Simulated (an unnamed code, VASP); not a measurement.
# YbCu4Ag: VASP beside the unnamed code

Wanted: the spread between two codes on one cell, functional and k mesh. The cell is taken from a series of runs on this material, whose earlier steps may have relaxed, scaled, displaced or heated it; both programs get it as it stands.

Main program and level: unnamed code; plane waves, with VASP 6.6.1 beside it; PBE.

## Step 1: The structure

Symmetry: F-43m, No. 216, cubic system. The conventional cell has a = 7.094 Å, b = 7.094 Å, c = 7.094 Å, α = 90.00°, β = 90.00°, γ = 90.00°. Yb has 12 Cu at 2.94 Å and 4 Ag at 3.07 Å nearest. Nearest to Cu lie 6 Cu at 2.50 to 2.52 Å and 3 Ag at 2.94 Å and 3 Yb at 2.94 Å. Ag has 12 Cu at 2.94 Å and 4 Yb at 3.07 Å nearest. Farther neighbours are not listed.

Coordinates:

```cif
data_structure
_symmetry_space_group_name_H-M 'F-43m'
_symmetry_Int_Tables_number 216
_cell_length_a 7.0942
_cell_length_b 7.0942
_cell_length_c 7.0942
_cell_angle_alpha 90.000
_cell_angle_beta 90.000
_cell_angle_gamma 90.000
_cell_volume 357.03
loop_
_atom_site_label
_atom_site_type_symbol
_atom_site_symmetry_multiplicity
_atom_site_Wyckoff_symbol
_atom_site_fract_x
_atom_site_fract_y
_atom_site_fract_z
_atom_site_occupancy
Yb1 Yb 4 a 0.00000 0.00000 0.00000 1
Cu1 Cu 16 e 0.37550 0.12450 0.87550 1
Ag1 Ag 4 c 0.25000 0.25000 0.25000 1
```

## Step 2: VASP: relaxation of cell and atoms, PBE

The relaxed volume is the usual yardstick between codes: in a stiff, nearly cubic crystal its relative difference is about their pressure difference at one cell divided by the bulk modulus.

Lines of VASP's logs that name or quote its potential files are left out.

INCAR

```
SYSTEM = YbCu4Ag
PREC = Accurate
ENCUT = 600
EDIFF = 1E-07
NELM = 200
ISMEAR = 1
SIGMA = 0.25
LREAL = .FALSE.
ALGO = Normal
GGA = PE
NBANDS = 48
LASPH = .TRUE.
LORBIT = 11
LWAVE = .FALSE.
LCHARG = .FALSE.
ISIF = 3
IBRION = 2
NSW = 80
EDIFFG = -0.005
GGA_COMPAT = .FALSE.
NELMIN = 4
LMAXMIX = 6
KPAR = 2
```

POSCAR

```
YbCu4Ag
1.0
    0.0000000000      3.5470810000      3.5470810000
    3.5470810000      0.0000000000      3.5470810000
    3.5470810000      3.5470810000      0.0000000000
Yb Cu Ag
1 4 1
Direct
    0.0000000000      0.0000000000      0.0000000000
    0.3754956540      0.3754956540      0.3754956540
    0.8735130379      0.3754956540      0.3754956540
    0.3754956540      0.3754956540      0.8735130379
    0.3754956540      0.8735130379      0.3754956540
    0.7500000000      0.7500000000      0.7500000000
```

KPOINTS

```
Automatic mesh
0
Gamma
10 10 10
0 0 0
```

The projector-augmented-wave data sets are Yb, Cu and Ag (PBE family, release 64).

Started as:

```
$ mpirun -np 2 vasp_std
```

Numbers of over 12 decimals in the logs are rounded to 6 here.

Log:

```text
[banner, memory and clock lines left out]
running    2 mpi-ranks, on    1 nodes
 distrk:  each k-point on    1 cores,    2 groups
 distr:  one band on    1 cores,    1 groups

 POSCAR found type information on POSCAR YbCuAg
 POSCAR found :  3 types and       6 ions
 LDA part: xc-table for (Slater+PW92), standard interpolation
 POSCAR, INCAR and KPOINTS ok, starting setup
 FFT: planning ... GRIDC
 FFT: planning ... GRID_SOFT
 FFT: planning ... GRID
 WAVECAR not read
 entering main loop
       N       E                     dE             d eps       ncg     rms          rms(c)
DAV:   1     0.754989691841E+03    0.75499E+03   -0.34125E+04  6520   0.100E+04
DAV:   2     0.144358887584E+03   -0.61063E+03   -0.56566E+03  5856   0.110E+03
DAV:   3    -0.591013077545E+01   -0.15027E+03   -0.14244E+03  5056   0.329E+02
DAV:   4    -0.236439875926E+02   -0.17734E+02   -0.17248E+02  6064   0.125E+02
DAV:   5    -0.277154785148E+02   -0.40715E+01   -0.40596E+01  8736   0.468E+01    0.789E+01
DAV:   6    -0.573768350401E+02   -0.29661E+02   -0.10146E+02  7680   0.994E+02    0.110E+02
DAV:   7    -0.327327721241E+02    0.24644E+02   -0.18162E+02  5896   0.295E+02    0.153E+02
DAV:   8    -0.337133401463E+02   -0.98057E+00   -0.75195E+00  6720   0.188E+01    0.161E+02
DAV:   9    -0.340564628811E+02   -0.34312E+00   -0.13540E+00  7712   0.267E+01    0.134E+02
DAV:  10    -0.230338150306E+02    0.11023E+02   -0.22395E+01  6976   0.142E+02    0.776E+01
DAV:  11    -0.227468399531E+02    0.28698E+00   -0.65269E+00  8568   0.301E+01    0.652E+01
DAV:  12    -0.228107936407E+02   -0.63954E-01   -0.31647E-01  8368   0.109E+01    0.612E+01
DAV:  13    -0.232683664726E+02   -0.45757E+00   -0.13747E+00  7328   0.599E+01    0.351E+01
DAV:  14    -0.235122819966E+02   -0.24392E+00   -0.12177E+00  8760   0.334E+01    0.483E+01
[...]
DAV:  41    -0.221338347597E+02    0.10361E-02   -0.89686E-04  7752   0.456E-01    0.582E+00
DAV:  42    -0.221333258421E+02    0.50892E-03   -0.88820E-04  7368   0.443E-01    0.573E+00
DAV:  43    -0.221346604287E+02   -0.13346E-02   -0.28753E-03  7336   0.817E-01    0.594E+00
DAV:  44    -0.221342190128E+02    0.44142E-03   -0.23332E-04  8232   0.239E-01    0.590E+00
DAV:  45    -0.221348114398E+02   -0.59243E-03   -0.23205E-04  8272   0.222E-01    0.598E+00
DAV:  46    -0.221348069873E+02    0.44525E-05   -0.97432E-06  7712   0.161E-02    0.598E+00
DAV:  47    -0.221347493691E+02    0.57618E-04   -0.23000E-06  4816   0.225E-02    0.596E+00
DAV:  48    -0.221365796750E+02   -0.18303E-02   -0.12752E-03  7472   0.554E-01    0.604E+00
[...]
DAV:   7    -0.221598645815E+02    0.10697E-03   -0.14794E-04  8928   0.157E-01    0.133E-01
DAV:   8    -0.221598336135E+02    0.30968E-04   -0.91320E-05  8984   0.102E-01    0.558E-02
DAV:   9    -0.221598335019E+02    0.11156E-06   -0.27905E-05  8896   0.514E-02    0.200E-02
DAV:  10    -0.221598347767E+02   -0.12748E-05   -0.11299E-05  8408   0.525E-02    0.291E-02
DAV:  11    -0.221598342815E+02    0.49527E-06   -0.13957E-05  6784   0.566E-02    0.183E-02
DAV:  12    -0.221598337516E+02    0.52984E-06   -0.82386E-07  4672   0.143E-02    0.939E-03
DAV:  13    -0.221598335617E+02    0.18990E-06   -0.49763E-07  3624   0.971E-03    0.248E-03
DAV:  14    -0.221598335811E+02   -0.19400E-07   -0.15726E-07  4208   0.379E-03
  13 F= -.22159834E+02 E0= -.22198983E+02  d E =0.394232E-05
[...]
14 F= -.22159850E+02 E0= -.22198948E+02  d E =-.120806E-04
[...]
15 F= -.22159840E+02 E0= -.22198991E+02  d E =-.204230E-05
[...]
16 F= -.22159847E+02 E0= -.22198894E+02  d E =-.969702E-05
[...]
17 F= -.22159841E+02 E0= -.22198943E+02  d E =-.332400E-05
[...]
18 F= -.22159800E+02 E0= -.22198926E+02  d E =0.404287E-04
 trial-energy change:    0.000040  1 .order   -0.000007   -0.000106    0.000092
 step:   0.1037(harm=  0.1037)  dis= 0.00001  next Energy=   -22.159869 (dE=-0.284E-04)
 bond charge predicted
       N       E                     dE             d eps       ncg     rms          rms(c)
DAV:   1    -0.221607588792E+02   -0.95849E-03   -0.47585E-03  6016   0.951E-01    0.609E-01
DAV:   2    -0.223227465344E+02   -0.16199E+00   -0.87779E-01  7160   0.172E+01    0.357E+00
DAV:   3    -0.221693936657E+02    0.15335E+00   -0.21999E-01  7272   0.159E+01    0.181E+00
DAV:   4    -0.221598292461E+02    0.95644E-02   -0.35707E-02  7432   0.284E+00    0.831E-02
DAV:   5    -0.221598322865E+02   -0.30404E-05   -0.85665E-04  7144   0.450E-01    0.694E-02
DAV:   6    -0.221598260963E+02    0.61902E-05   -0.96660E-05  8504   0.125E-01    0.449E-02
DAV:   7    -0.221598307918E+02   -0.46955E-05   -0.16449E-05  8800   0.496E-02    0.576E-02
DAV:   8    -0.221598304420E+02    0.34983E-06   -0.58115E-06  8912   0.184E-02    0.557E-02
DAV:   9    -0.221598227136E+02    0.77284E-05   -0.37736E-05  5640   0.936E-02    0.151E-02
DAV:  10    -0.221598238560E+02   -0.11423E-05   -0.25609E-06  6944   0.173E-02    0.222E-02
DAV:  11    -0.221598236569E+02    0.19901E-06   -0.15617E-07  4008   0.470E-03    0.204E-02
DAV:  12    -0.221598250742E+02   -0.14173E-05   -0.95925E-07  3344   0.167E-02    0.309E-02
DAV:  13    -0.221598230895E+02    0.19847E-05   -0.19807E-06  3328   0.223E-02    0.165E-02
DAV:  14    -0.221598224199E+02    0.66960E-06   -0.17387E-06  3664   0.198E-02    0.265E-03
DAV:  15    -0.221598224365E+02   -0.16556E-07   -0.82134E-08  3136   0.269E-03
  19 F= -.22159822E+02 E0= -.22198940E+02  d E =0.184110E-04
 curvature:  -0.05 expect dE=-0.450E-06 dE for cont linesearch -0.280E-06
 trial: gam=-0.08349 g(F)=  0.405E-05 g(S)=  0.462E-05 ort = 0.545E-04 (trialstep = 0.176E+00)
 search vector abs. value=  0.340E-05
 reached required accuracy - stopping structural energy minimisation
```

From OUTCAR (step 2):

```text
ion  position               nearest neighbor table
   1  0.000  0.000  0.000-   3 2.94   4 2.94   5 2.94   2 2.94   2 2.94   2 2.94   3 2.94   3 2.94
                             4 2.94   5 2.94   4 2.94   5 2.94   6 3.07   6 3.07   6 3.07   6 3.07
   2  0.375  0.375  0.375-   3 2.50   4 2.50   5 2.50   4 2.52   5 2.52   3 2.52   6 2.94   6 2.94
                             6 2.94   1 2.94   1 2.94   1 2.94
   3  0.874  0.375  0.375-   2 2.50   4 2.50   5 2.50   2 2.52   4 2.52   5 2.52   6 2.94   6 2.94
                             6 2.94   1 2.94   1 2.94   1 2.94
   4  0.375  0.375  0.874-   2 2.50   3 2.50   5 2.50   2 2.52   5 2.52   3 2.52   6 2.94   6 2.94
                             6 2.94   1 2.94   1 2.94   1 2.94
   5  0.375  0.874  0.375-   2 2.50   3 2.50   4 2.50   4 2.52   2 2.52   3 2.52   6 2.94   6 2.94
                             6 2.94   1 2.94   1 2.94   1 2.94
   6  0.750  0.750  0.750-   4 2.94   5 2.94   3 2.94   4 2.94   3 2.94   5 2.94   2 2.94   2 2.94
                             2 2.94   3 2.94   4 2.94   5 2.94   1 3.07   1 3.07   1 3.07   1 3.07

  LATTYP: Found a face centered cubic cell.
 ALAT       =     7.0941620000

 Subroutine GETGRP returns: Found 24 space group operations
 (whereof 24 operations were pure point group operations)

The static configuration has the point symmetry T_d .

 Found     47 irreducible k-points:

   k-points           NKPTS =     47   k-points in BZ     NKDIM =     47   number of bands    NBANDS=     48

   dimension x,y,z NGX =    40 NGY =   40 NGZ =   40
   dimension x,y,z NGXF=    80 NGYF=   80 NGZF=   80

   ENCUT  =  600.0 eV  44.10 Ry    6.64 a.u.  10.02 10.02 10.02*2*pi/ulx,y,z

   NELECT =      79.0000    total number of electrons

 k-points in reciprocal lattice and weights: Automatic mesh
   0.00000000  0.00000000  0.00000000       0.001
   0.10000000  0.00000000  0.00000000       0.008
   0.20000000  0.00000000  0.00000000       0.008
   0.30000000  0.00000000  0.00000000       0.008
   0.40000000  0.00000000  0.00000000       0.008
   0.50000000  0.00000000  0.00000000       0.004
   0.10000000  0.10000000  0.00000000       0.006
   0.20000000  0.10000000  0.00000000       0.024
   0.30000000  0.10000000  0.00000000       0.024
[...]
-0.30000000  0.40000000  0.20000000       0.024
  -0.30000000  0.50000000  0.20000000       0.012

 average (electrostatic) potential at core
       1 -30.7280       2 -65.2805       3 -65.2805       4 -65.2805       5 -65.2805
       6 -73.3163

 E-fermi :   6.1247

 k-point     1 :       0.0000    0.0000    0.0000
  band No.  band energies     occupation
    ...
     36       5.8938      2.03056
     37       5.8938      2.03056
     38       6.1427      0.87845
     39       6.1427      0.87845
     40       6.1427      0.87845
     41       6.2812      0.13737
     42       8.0909     -0.00000
     43       8.0909     -0.00000
     44       9.9332     -0.00000
     45       9.9333     -0.00000
    ...

 k-point     2 :       0.1000    0.0000    0.0000
  band No.  band energies     occupation
    ...
     36       5.8932      2.03122
     37       5.8949      2.02911
     38       5.9363      1.95442
     39       6.1720      0.68608
     40       6.1720      0.68608
     41       6.4598     -0.06740
     42       8.0511     -0.00000
     43       8.0511     -0.00000
     44       9.9147     -0.00000
     45      10.0800     -0.00000
    ...

 k-point     3 :       0.2000    0.0000    0.0000
  band No.  band energies     occupation
    ...
     34       5.8311      2.07007
     35       5.8893      2.03587
     36       5.8923      2.03232
     37       5.8923      2.03232
     38       5.8979      2.02520
     39       6.2587      0.22133
     40       6.2587      0.22133
     41       6.5244     -0.04622
     42       8.0063     -0.00000
     43       8.0063     -0.00000
    ...

  Total        0.0138360      0.0138360      0.0138360      0.0000000      0.0000000      0.0000000
  in kB        0.2402613      0.2402613      0.2402613      0.0000000      0.0000000      0.0000000
  external PRESSURE =       0.2402613 kB  Pullay stress =       0.0000000 kB

  energy-cutoff  :      600.00
  volume of cell :       92.27
      direct lattice vectors                 reciprocal lattice vectors
    -0.000000000  3.586487469  3.586487469    -0.139412170  0.139412170  0.139412170
     3.586487469 -0.000000000  3.586487469     0.139412170 -0.139412170  0.139412170
     3.586487469  3.586487469 -0.000000000     0.139412170  0.139412170 -0.139412170

 POSITION                                       TOTAL-FORCE (eV/Angst)
 -----------------------------------------------------------------------------------
      0.00000      0.00000      0.00000        -0.000000      0.000000     -0.000000
      2.69496      2.69496      2.69496         0.002646      0.002646      0.002646
      2.69496      4.47802      4.47802         0.002646     -0.002646     -0.002646
      4.47802      4.47802      2.69496        -0.002646     -0.002646      0.002646
      4.47802      2.69496      4.47802        -0.002646      0.002646     -0.002646
      5.37973      5.37973      5.37973        -0.000000     -0.000000     -0.000000
 -----------------------------------------------------------------------------------
    total drift:                                0.000001      0.000001      0.000000

  FREE ENERGIE OF THE ION-ELECTRON SYSTEM (eV)
  ---------------------------------------------------
  free  energy   TOTEN  =       -22.1598224365 eV

  energy  without entropy=      -22.2771743918  energy(sigma->0) =      -22.19893975

 reached required accuracy - stopping structural energy minimisation

 total charge
# of ion       s       p       d       f       tot
--------------------------------------------------
    1        2.166   6.066   0.420  13.535  22.186
    2        0.472   0.341   9.157   0.000   9.970
    3        0.472   0.341   9.157   0.000   9.970
    4        0.472   0.341   9.157   0.000   9.970
    5        0.472   0.341   9.157   0.000   9.970
    6        0.458   0.300   9.096   0.000   9.854
--------------------------------------------------
tot          4.511   7.731  46.142  13.535  71.918

[... 3 further parts left out ...]
```

(Continued in part 2 of 2.)

[Lines on the potential files, build, host, timing and source positions are cut from VASP's logs without a mark.]

[Logs are printed without paths, hosts, clocks, repeated set-up lines and the standing remarks that a program may print on its own settings, such as how far it seeks lower states.]

[Hosts, paths, dates, database ids (printed as entryN), source tags and the programs' standing remarks are cut or masked in the printed files.]

[VASP runs that did not converge can be left out without a line of their own.]
